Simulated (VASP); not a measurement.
# TaRu (P4/mmm) in VASP: notebook, part 2 of 2

VASP 6.6.1. The steps go on from the part before.

**4. Single point, PBEsol (strain +0.040 along x and y, -0.040 along z)**

INCAR reads:

```
SYSTEM = TaRu
  ALGO = Fast
  EDIFF = 1E-6
  ENCUT = 520
  GGA = PS
  ISIF = 2
  ISMEAR = 0
  LASPH = .TRUE.
  LCHARG = .TRUE.
  LELF = .TRUE.
  LREAL = .FALSE.
  LVHAR = .TRUE.
  LWAVE = .FALSE.
  NBANDS = 20
  NELM = 100
  PREC = Accurate
  SIGMA = 0.15
```

KPOINTS reads:

```
k-points
0
G
  16 16 14
  0 0 0
```

POSCAR reads:

```
TaRu
1.0
    3.1751200000      0.0000000000      0.0000000000
    0.0000000000      3.1751200000      0.0000000000
    0.0000000000      0.0000000000      3.2534400000
Ta Ru
1 1
Direct
    0.5000000000      0.5000000000      0.5000000000
    0.0000000000      0.0000000000      0.0000000000
```

Potentials or basis: VASP PAW PBE potentials, release 64 (Ta_pv, Ru_pv).

The run is started by

```
$ cat potpaw_PBE.64/Ta_pv/POTCAR potpaw_PBE.64/Ru_pv/POTCAR > POTCAR
$ mpirun -np 1 vasp_std > vasp.out
```

OUTCAR:

```text
SYSTEM = TaRu
   EDIFF = 1E-6
   ENCUT = 520
   GGA = PS
   ISIF = 2
   ISMEAR = 0
   LASPH = .TRUE.
   LREAL = .FALSE.
   NELM = 100
   PREC = Accurate

 ion  position               nearest neighbor table
   1  0.500  0.500  0.500-   2 2.77   2 2.77   2 2.77   2 2.77   2 2.77   2 2.77   2 2.77   2 2.77

   2  0.000  0.000  0.000-   1 2.77   1 2.77   1 2.77   1 2.77   1 2.77   1 2.77   1 2.77   1 2.77

  LATTYP: Found a simple tetragonal cell.
 ALAT       =     3.1751200000
 C/A-ratio  =     1.0246667842

  Lattice vectors:

 A1 = (   3.1751200000,   0.0000000000,   0.0000000000)
[... 193 lines left out ...]
      6     -26.0606      2.00000
[... 541 lines left out ...]
     19      19.2845      0.00000
     20      21.9058      0.00000

 [... further k-points ...]
[... 5 lines left out ...]
  --------------------------------------------------------------------------------------
  -------------------------------------------------------------------------------------
  Total       -3.1389471     -3.1389471     -2.2033918      0.0000000      0.0000000     -0.0000000
  in kB     -153.3315357   -153.3315357   -107.6314569      0.0000000      0.0000000     -0.0000000
  external PRESSURE =    -138.0981761 kB  Pullay stress =       0.0000000 kB

 VOLUME and BASIS-vectors are now :
 -----------------------------------------------------------------------------
  energy-cutoff  :      520.00
  volume of cell :       32.80
      direct lattice vectors                 reciprocal lattice vectors
     3.175120000  0.000000000  0.000000000     0.314948726  0.000000000  0.000000000
     0.000000000  3.175120000  0.000000000     0.000000000  0.314948726  0.000000000
     0.000000000  0.000000000  3.253440000     0.000000000  0.000000000  0.307366972

 POSITION                                       TOTAL-FORCE (eV/Angst)
 -----------------------------------------------------------------------------------
      1.58756      1.58756      1.62672         0.000000      0.000000      0.000000
      0.00000      0.00000      0.00000         0.000000      0.000000      0.000000
 -----------------------------------------------------------------------------------
    total drift:                                0.000000      0.000000     -0.000000

  FREE ENERGIE OF THE ION-ELECTRON SYSTEM (eV)
  ---------------------------------------------------
  free  energy   TOTEN  =       -23.1717412643 eV

  energy  without entropy=      -23.1365211497  energy(sigma->0) =      -23.15413121
```

OSZICAR:

```text
N       E                     dE             d eps       ncg     rms          rms(c)
DAV:   1     0.226595571466E+03    0.22660E+03   -0.14202E+04 14400   0.128E+03
DAV:   2    -0.188615215024E+02   -0.24546E+03   -0.24024E+03 15688   0.395E+02
DAV:   3    -0.244798206803E+02   -0.56183E+01   -0.55564E+01 16912   0.612E+01
DAV:   4    -0.245234968451E+02   -0.43676E-01   -0.43609E-01 16912   0.542E+00
DAV:   5    -0.245242886497E+02   -0.79180E-03   -0.79138E-03 17744   0.632E-01    0.174E+01
RMM:   6    -0.234573978268E+02    0.10669E+01   -0.16412E+00 14945   0.999E+00    0.692E+00
RMM:   7    -0.234998248167E+02   -0.42427E-01   -0.82480E-01 15768   0.523E+00    0.534E+00
RMM:   8    -0.231756406226E+02    0.32418E+00   -0.45657E-01 15332   0.473E+00    0.666E-01
RMM:   9    -0.231719279728E+02    0.37126E-02   -0.20371E-02 17065   0.103E+00    0.245E-01
RMM:  10    -0.231716904701E+02    0.23750E-03   -0.29595E-03 18055   0.382E-01    0.797E-02
RMM:  11    -0.231717354586E+02   -0.44988E-04   -0.48713E-04 18848   0.154E-01    0.383E-02
RMM:  12    -0.231717400625E+02   -0.46040E-05   -0.99595E-05 19165   0.593E-02    0.124E-02
RMM:  13    -0.231717405042E+02   -0.44174E-06   -0.19763E-05 19016   0.294E-02    0.331E-03
RMM:  14    -0.231717412643E+02   -0.76007E-06   -0.41043E-06 14261   0.147E-02
   1 F= -.23171741E+02 E0= -.23154131E+02  d E =-.352201E-01
```

stdout:

```text
POSCAR found type information on POSCAR TaRu
 POSCAR found :  2 types and       2 ions
 scaLAPACK will be used
 -----------------------------------------------------------------------------
|                                                                             |
|                                                                             |
|     You enforced a specific xc type in the INCAR file but a different       |
|     I HOPE YOU KNOW WHAT YOU ARE DOING!                                     |
|                                                                             |
 -----------------------------------------------------------------------------

 LDA part: xc-table for (Slater+PW92), standard interpolation
 POSCAR, INCAR and KPOINTS ok, starting setup
 FFT: planning ... GRIDC
 FFT: planning ... GRID_SOFT
 FFT: planning ... GRID
 WAVECAR not read
 entering main loop
WARNING in EDDRMM: call to ZHEGV failed, returncode =   6  3     20
```

Run time: 88 s. Hardware: 1 thread of Intel Xeon 6975P-C, shared host; peak memory 0.34 GiB.

What came out:

- Free energy: -23.1717 eV
- Pressure: -13.8 GPa

Caveat: the cell differs from its parent crystal (strain +0.040 along x and y, -0.040 along z); the PAW data sets were made with another functional, which shifts forces and pressure a little; spin-orbit coupling is left out, which moves the levels of the heavy elements.

**5. Single point, PBEsol (strain +0.080 along x and y, -0.080 along z)**

INCAR reads:

```
SYSTEM = TaRu
PREC = Accurate
ENCUT = 520
EDIFF = 1E-6
ISMEAR = 0
SIGMA = 0.15
LREAL = .False.
LASPH = .True.
NELM = 60
ALGO = Fast
ISIF = 2
LWAVE = .False.
LCHARG = .False.
GGA = PS
NBANDS = 20
```

KPOINTS reads:

```
Automatic mesh
0
Gamma
  16 16 14
  0 0 0
```

POSCAR reads:

```
TaRu
1.0
    3.2972400000      0.0000000000      0.0000000000
    0.0000000000      3.2972400000      0.0000000000
    0.0000000000      0.0000000000      3.1178800000
Ta Ru
1 1
Direct
    0.5000000000      0.5000000000      0.5000000000
    0.0000000000      0.0000000000      0.0000000000
```

Potentials or basis: VASP PAW PBE potentials, release 64 (Ta_pv, Ru_pv).

The run is started by

```
$ cat potpaw_PBE.64/Ta_pv/POTCAR potpaw_PBE.64/Ru_pv/POTCAR > POTCAR
$ mpirun -np 1 vasp_std > vasp.out
```

OUTCAR:

```text
SYSTEM = TaRu
   PREC = Accurate
   ENCUT = 520
   EDIFF = 1E-6
   ISMEAR = 0
   LREAL = .False.
   LASPH = .True.
   NELM = 60
   ISIF = 2
   GGA = PS

 ion  position               nearest neighbor table
   1  0.500  0.500  0.500-   2 2.80   2 2.80   2 2.80   2 2.80   2 2.80   2 2.80   2 2.80   2 2.80

   2  0.000  0.000  0.000-   1 2.80   1 2.80   1 2.80   1 2.80   1 2.80   1 2.80   1 2.80   1 2.80

  LATTYP: Found a simple tetragonal cell.
 ALAT       =     3.2972400000
 C/A-ratio  =     0.9456029892

  Lattice vectors:

 A1 = (   3.2972400000,   0.0000000000,   0.0000000000)
[... 193 lines left out ...]
      6     -26.5080      2.00000
[... 541 lines left out ...]
     19      18.9254      0.00000
     20      20.9657      0.00000

 [... further k-points ...]
[... 5 lines left out ...]
  --------------------------------------------------------------------------------------
  -------------------------------------------------------------------------------------
  Total       -4.2116588     -4.2116588     -4.3716763      0.0000000     -0.0000000      0.0000000
  in kB     -199.0688222   -199.0688222   -206.6322314      0.0000000     -0.0000000      0.0000000
  external PRESSURE =    -201.5899586 kB  Pullay stress =       0.0000000 kB

 VOLUME and BASIS-vectors are now :
 -----------------------------------------------------------------------------
  energy-cutoff  :      520.00
  volume of cell :       33.90
      direct lattice vectors                 reciprocal lattice vectors
     3.297240000  0.000000000  0.000000000     0.303283959  0.000000000  0.000000000
     0.000000000  3.297240000  0.000000000     0.000000000  0.303283959  0.000000000
     0.000000000  0.000000000  3.117880000     0.000000000  0.000000000  0.320730753

 POSITION                                       TOTAL-FORCE (eV/Angst)
 -----------------------------------------------------------------------------------
      1.64862      1.64862      1.55894         0.000000      0.000000      0.000000
      0.00000      0.00000      0.00000         0.000000      0.000000      0.000000
 -----------------------------------------------------------------------------------
    total drift:                               -0.000000      0.000000      0.000000

  FREE ENERGIE OF THE ION-ELECTRON SYSTEM (eV)
  ---------------------------------------------------
  free  energy   TOTEN  =       -23.0634870318 eV

  energy  without entropy=      -23.0303451133  energy(sigma->0) =      -23.04691607
```

OSZICAR:

```text
N       E                     dE             d eps       ncg     rms          rms(c)
DAV:   1     0.226440142351E+03    0.22644E+03   -0.14188E+04 14400   0.127E+03
DAV:   2    -0.188679455833E+02   -0.24531E+03   -0.24014E+03 15828   0.393E+02
DAV:   3    -0.244233415258E+02   -0.55554E+01   -0.54917E+01 17004   0.604E+01
DAV:   4    -0.244679083117E+02   -0.44567E-01   -0.44510E-01 16800   0.545E+00
DAV:   5    -0.244687975574E+02   -0.88925E-03   -0.88897E-03 18136   0.654E-01    0.162E+01
RMM:   6    -0.233203141919E+02    0.11485E+01   -0.16025E+00 14966   0.981E+00    0.636E+00
RMM:   7    -0.233049550711E+02    0.15359E-01   -0.83252E-01 15695   0.514E+00    0.421E+00
RMM:   8    -0.230682087449E+02    0.23675E+00   -0.29133E-01 15326   0.374E+00    0.634E-01
RMM:   9    -0.230637449369E+02    0.44638E-02   -0.14776E-02 16897   0.904E-01    0.264E-01
RMM:  10    -0.230634500145E+02    0.29492E-03   -0.25075E-03 17754   0.334E-01    0.825E-02
RMM:  11    -0.230634803473E+02   -0.30333E-04   -0.37952E-04 18868   0.140E-01    0.426E-02
RMM:  12    -0.230634868116E+02   -0.64643E-05   -0.10135E-04 18941   0.669E-02    0.149E-02
RMM:  13    -0.230634862335E+02    0.57815E-06   -0.20351E-05 19048   0.353E-02    0.286E-03
RMM:  14    -0.230634870318E+02   -0.79830E-06   -0.52666E-06 15524   0.178E-02
   1 F= -.23063487E+02 E0= -.23046916E+02  d E =-.331419E-01
```

stdout:

```text
POSCAR found type information on POSCAR TaRu
 POSCAR found :  2 types and       2 ions
 scaLAPACK will be used
 -----------------------------------------------------------------------------
|                                                                             |
|                                                                             |
|     You enforced a specific xc type in the INCAR file but a different       |
|     I HOPE YOU KNOW WHAT YOU ARE DOING!                                     |
|                                                                             |
 -----------------------------------------------------------------------------

 LDA part: xc-table for (Slater+PW92), standard interpolation
 POSCAR, INCAR and KPOINTS ok, starting setup
 FFT: planning ... GRIDC
 FFT: planning ... GRID_SOFT
 FFT: planning ... GRID
 WAVECAR not read
 entering main loop
```

It took 2.4 min on 1 thread of Intel Xeon 6975P-C, shared host; peak memory 0.35 GiB.

Results:

* Free energy: -23.0635 eV
* Pressure: -20.2 GPa

Stress tensor (GPa, compression positive):
```
-19.91   0.00   0.00
  0.00 -19.91   0.00
  0.00   0.00 -20.66
```

Levels at points of the mesh, in eV from the Fermi level:
```
           k point  band 9  band 10  band 11  band 12  band 13  band 14  band 15  band 16
(0.00, 0.00, 0.00)   -5.31    -2.41    -1.92    -1.92     0.61     1.35     3.82     3.82
(0.50, 0.00, 0.00)   -3.51    -2.19    -2.16    -1.86    -1.10    -0.08     0.49     0.54
(0.50, 0.50, 0.00)   -3.27    -3.27    -0.43    -0.29     0.23     0.23     1.01     3.53
(0.00, 0.00, 0.50)   -3.34    -2.28    -2.28    -1.88    -1.32    -0.25    -0.25     1.32
(0.50, 0.00, 0.50)   -3.85    -3.85    -0.33     0.51     0.62     0.65     1.80     3.93
(0.50, 0.50, 0.50)   -3.31    -2.81    -2.81    -2.47    -0.33    -0.07     3.76     4.15
```

Caveat: the cell differs from its parent crystal (strain +0.080 along x and y, -0.080 along z); the PAW data sets were made with another functional, which shifts forces and pressure a little; spin-orbit coupling is left out, which moves the levels of the heavy elements.

**6. Summary**

| cell | further INCAR settings | gap on the mesh (eV) | pressure (GPa) |
| --- | --- | --- | --- |
| a = 3.053, b = 3.053, c = 3.253 Å, 2 atoms | ALGO = Fast; EDIFF = 1e-06; NBANDS = 20 | none | 6.1 |
| a = 3.175, b = 3.175, c = 3.118 Å, 2 atoms | ALGO = Fast; EDIFF = 1e-07; NBANDS = 20 | none | -3.9 |
| a = 3.175, b = 3.175, c = 3.253 Å, 2 atoms | ALGO = Fast; EDIFF = 1e-06; NBANDS = 20 | none | -13.8 |
| a = 3.297, b = 3.297, c = 3.118 Å, 2 atoms | ALGO = Fast; EDIFF = 1e-06; NBANDS = 20 | none | -20.2 |

Alike in all rows: task single point; level PBEsol; potentials or basis VASP PAW PBE potentials, release 64 (Ta_pv, Ru_pv); no spin polarisation; k mesh 16 × 16 × 14; cutoff (eV) 520; smearing gaussian 0.15 eV.

Caveats: the PAW data sets were made with another functional, which shifts forces and pressure a little; spin-orbit coupling is left out, which moves the levels of the heavy elements.

Absolute energies hang on the potentials; compare differences alone.
